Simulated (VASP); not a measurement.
# Al8HC in VASP: notebook, part 2 of 2

VASP 6.6.1. Earlier steps stand in the parts before.

### 3 Single point, PBEsol

INCAR

```
  PREC = Accurate
  ENCUT = 520
  EDIFF = 1E-6
  ISMEAR = 0
  SIGMA = 0.1
  LREAL = False
  LASPH = True
  NELM = 60
  ALGO = Normal
  ISIF = 2
  LWAVE = False
  LCHARG = False
  LDIPOL = True
  IDIPOL = 3
  DIPOL = 0.5 0.5 0.511
  GGA = PS
  NBANDS = 26
```

KPOINTS

```
regular mesh
0
Gamma
  12 12 1
```

POSCAR

```
Al8HC
1.0
    2.8362844922      0.0000000000      0.0000000000
   -1.4181422461      2.4562944226      0.0000000000
    0.0000000000      0.0000000000     36.4137615421
Al C H
8 1 1
Direct
    0.3333333333      0.6666666667      0.2334282327
    0.0000000000      0.0000000000      0.2974297877
    0.6666666667      0.3333333333      0.3614313427
    0.0000000000      0.0000000000      0.4254328977
    0.3333333333      0.6666666667      0.4893423547
    0.0000000000      0.0000000000      0.5530066104
    0.6666666667      0.3333333333      0.6165537815
    0.0000000000      0.0000000000      0.6804455104
    0.3333333333      0.6666666667      0.7104311573
    0.3333333333      0.6666666667      0.7405256637
```

Potentials or basis: VASP PAW PBE potentials, release 64 (Al, C, H).

Run with:

```sh
$ cat potpaw_PBE.64/Al/POTCAR potpaw_PBE.64/C/POTCAR potpaw_PBE.64/H/POTCAR > POTCAR
$ mpirun -np 1 vasp_std > vasp.out
```

OUTCAR:

```text
PREC = Accurate
   ENCUT = 520
   EDIFF = 1E-6
   ISMEAR = 0
   LREAL = False
   LASPH = True
   NELM = 60
   ISIF = 2
   GGA = PS

 ion  position               nearest neighbor table
   1  0.333  0.667  0.233-   2 2.85   2 2.85   2 2.85
   2  0.000  0.000  0.297-   1 2.85   3 2.85   1 2.85   3 2.85   1 2.85   3 2.85
   3  0.667  0.333  0.361-   4 2.85   2 2.85   4 2.85   2 2.85   4 2.85   2 2.85
   4  0.000  0.000  0.425-   5 2.85   5 2.85   5 2.85   3 2.85   3 2.85   3 2.85
   5  0.333  0.667  0.489-   6 2.84   6 2.84   6 2.84   4 2.85   4 2.85   4 2.85
   6  0.000  0.000  0.553-   7 2.83   7 2.83   7 2.83   5 2.84   5 2.84   5 2.84
   7  0.667  0.333  0.617-   6 2.83   6 2.83   6 2.83   8 2.85   8 2.85   8 2.85
   8  0.000  0.000  0.680-   9 1.97   9 1.97   9 1.97   7 2.85   7 2.85   7 2.85
   9  0.333  0.667  0.710-  10 1.10   8 1.97   8 1.97   8 1.97
  10  0.333  0.667  0.741-   9 1.10

  LATTYP: Found a hexagonal cell.
 ALAT       =     2.8362844922
 C/A-ratio  =    12.8385433980

  Lattice vectors:

 A1 = (   2.8362844922,   0.0000000000,   0.0000000000)
 A2 = (  -1.4181422461,   2.4562944226,   0.0000000000)
[... 750 lines left out ...]

 vacuum level on the upper side and lower side of the slab       (xc-potential included)        -0.416         0.130

  FORCE on cell =-STRESS in cart. coord.  units (eV):
  Direction    XX          YY          ZZ          XY          YZ          ZX
  --------------------------------------------------------------------------------------
  -------------------------------------------------------------------------------------
  Total        3.0235918      3.0235918      0.0627981      0.0000000      0.0000000      0.0000000
  in kB       19.0958055     19.0958055      0.3966079      0.0000000      0.0000000      0.0000000
  external PRESSURE =      12.8627396 kB  Pullay stress =       0.0000000 kB

 VOLUME and BASIS-vectors are now :
 -----------------------------------------------------------------------------
  energy-cutoff  :      520.00
  volume of cell :      253.69
      direct lattice vectors                 reciprocal lattice vectors
     2.836284492  0.000000000  0.000000000     0.352573941  0.203558659  0.000000000
    -1.418142246  2.456294423  0.000000000     0.000000000  0.407117319  0.000000000
     0.000000000  0.000000000 36.413761542     0.000000000  0.000000000  0.027462145

 POSITION                                       TOTAL-FORCE (eV/Angst)
 -----------------------------------------------------------------------------------
     -0.00000      1.63753      8.50000         0.000000     -0.000000     -0.024802
      0.00000      0.00000     10.83054        -0.000000     -0.000000      0.024599
      1.41814      0.81876     13.16107         0.000000      0.000000      0.031021
      0.00000      0.00000     15.49161        -0.000000      0.000000     -0.033797
     -0.00000      1.63753     17.81880        -0.000000     -0.000000     -0.002372
      0.00000      0.00000     20.13705         0.000000      0.000000     -0.000483
      1.41814      0.81876     22.45104         0.000000     -0.000000      0.001085
      0.00000      0.00000     24.77758        -0.000000      0.000000     -0.013664
     -0.00000      1.63753     25.86947         0.000000      0.000000     -0.011581
     -0.00000      1.63753     26.96532         0.000000     -0.000000      0.029994
 -----------------------------------------------------------------------------------
    total drift:                                0.000000     -0.000000     -0.000355

  FREE ENERGIE OF THE ION-ELECTRON SYSTEM (eV)
  ---------------------------------------------------
  free  energy   TOTEN  =       -43.1954459312 eV

  energy  without entropy=      -43.1752272265  energy(sigma->0) =      -43.18533658

 vacuum level on the upper side and lower side of the slab         5.995         6.581
```

Run time: 3.9 min. Hardware: 1 thread of Intel Xeon 6975P-C (Granite Rapids), shared host; peak memory 0.45 GiB.

What came out:

```
Free energy   : -43.1954 eV
Largest force : 0.034 eV/Å
```

Forces in eV/Å, atoms in the order of the input:
```
Al   0.000  0.000 -0.025
Al   0.000  0.000  0.025
Al   0.000  0.000  0.031
Al   0.000  0.000 -0.034
Al   0.000  0.000 -0.002
Al   0.000  0.000  0.000
Al   0.000  0.000  0.001
Al   0.000  0.000 -0.014
C    0.000  0.000 -0.012
H    0.000  0.000  0.030
```

Levels at points of the mesh, in eV from the Fermi level:
```
           k point  band 11  band 12  band 13  band 14  band 15  band 16  band 17  band 18
(0.00, 0.00, 0.00)    -2.51    -0.76     1.04     1.66     1.66     2.59     3.17     3.96
(0.50, 0.00, 0.00)    -3.12    -2.55    -2.41    -1.66    -1.06    -0.17     0.01     0.07
```

Caveat: the PAW data sets were made with another functional, which shifts forces and pressure a little.
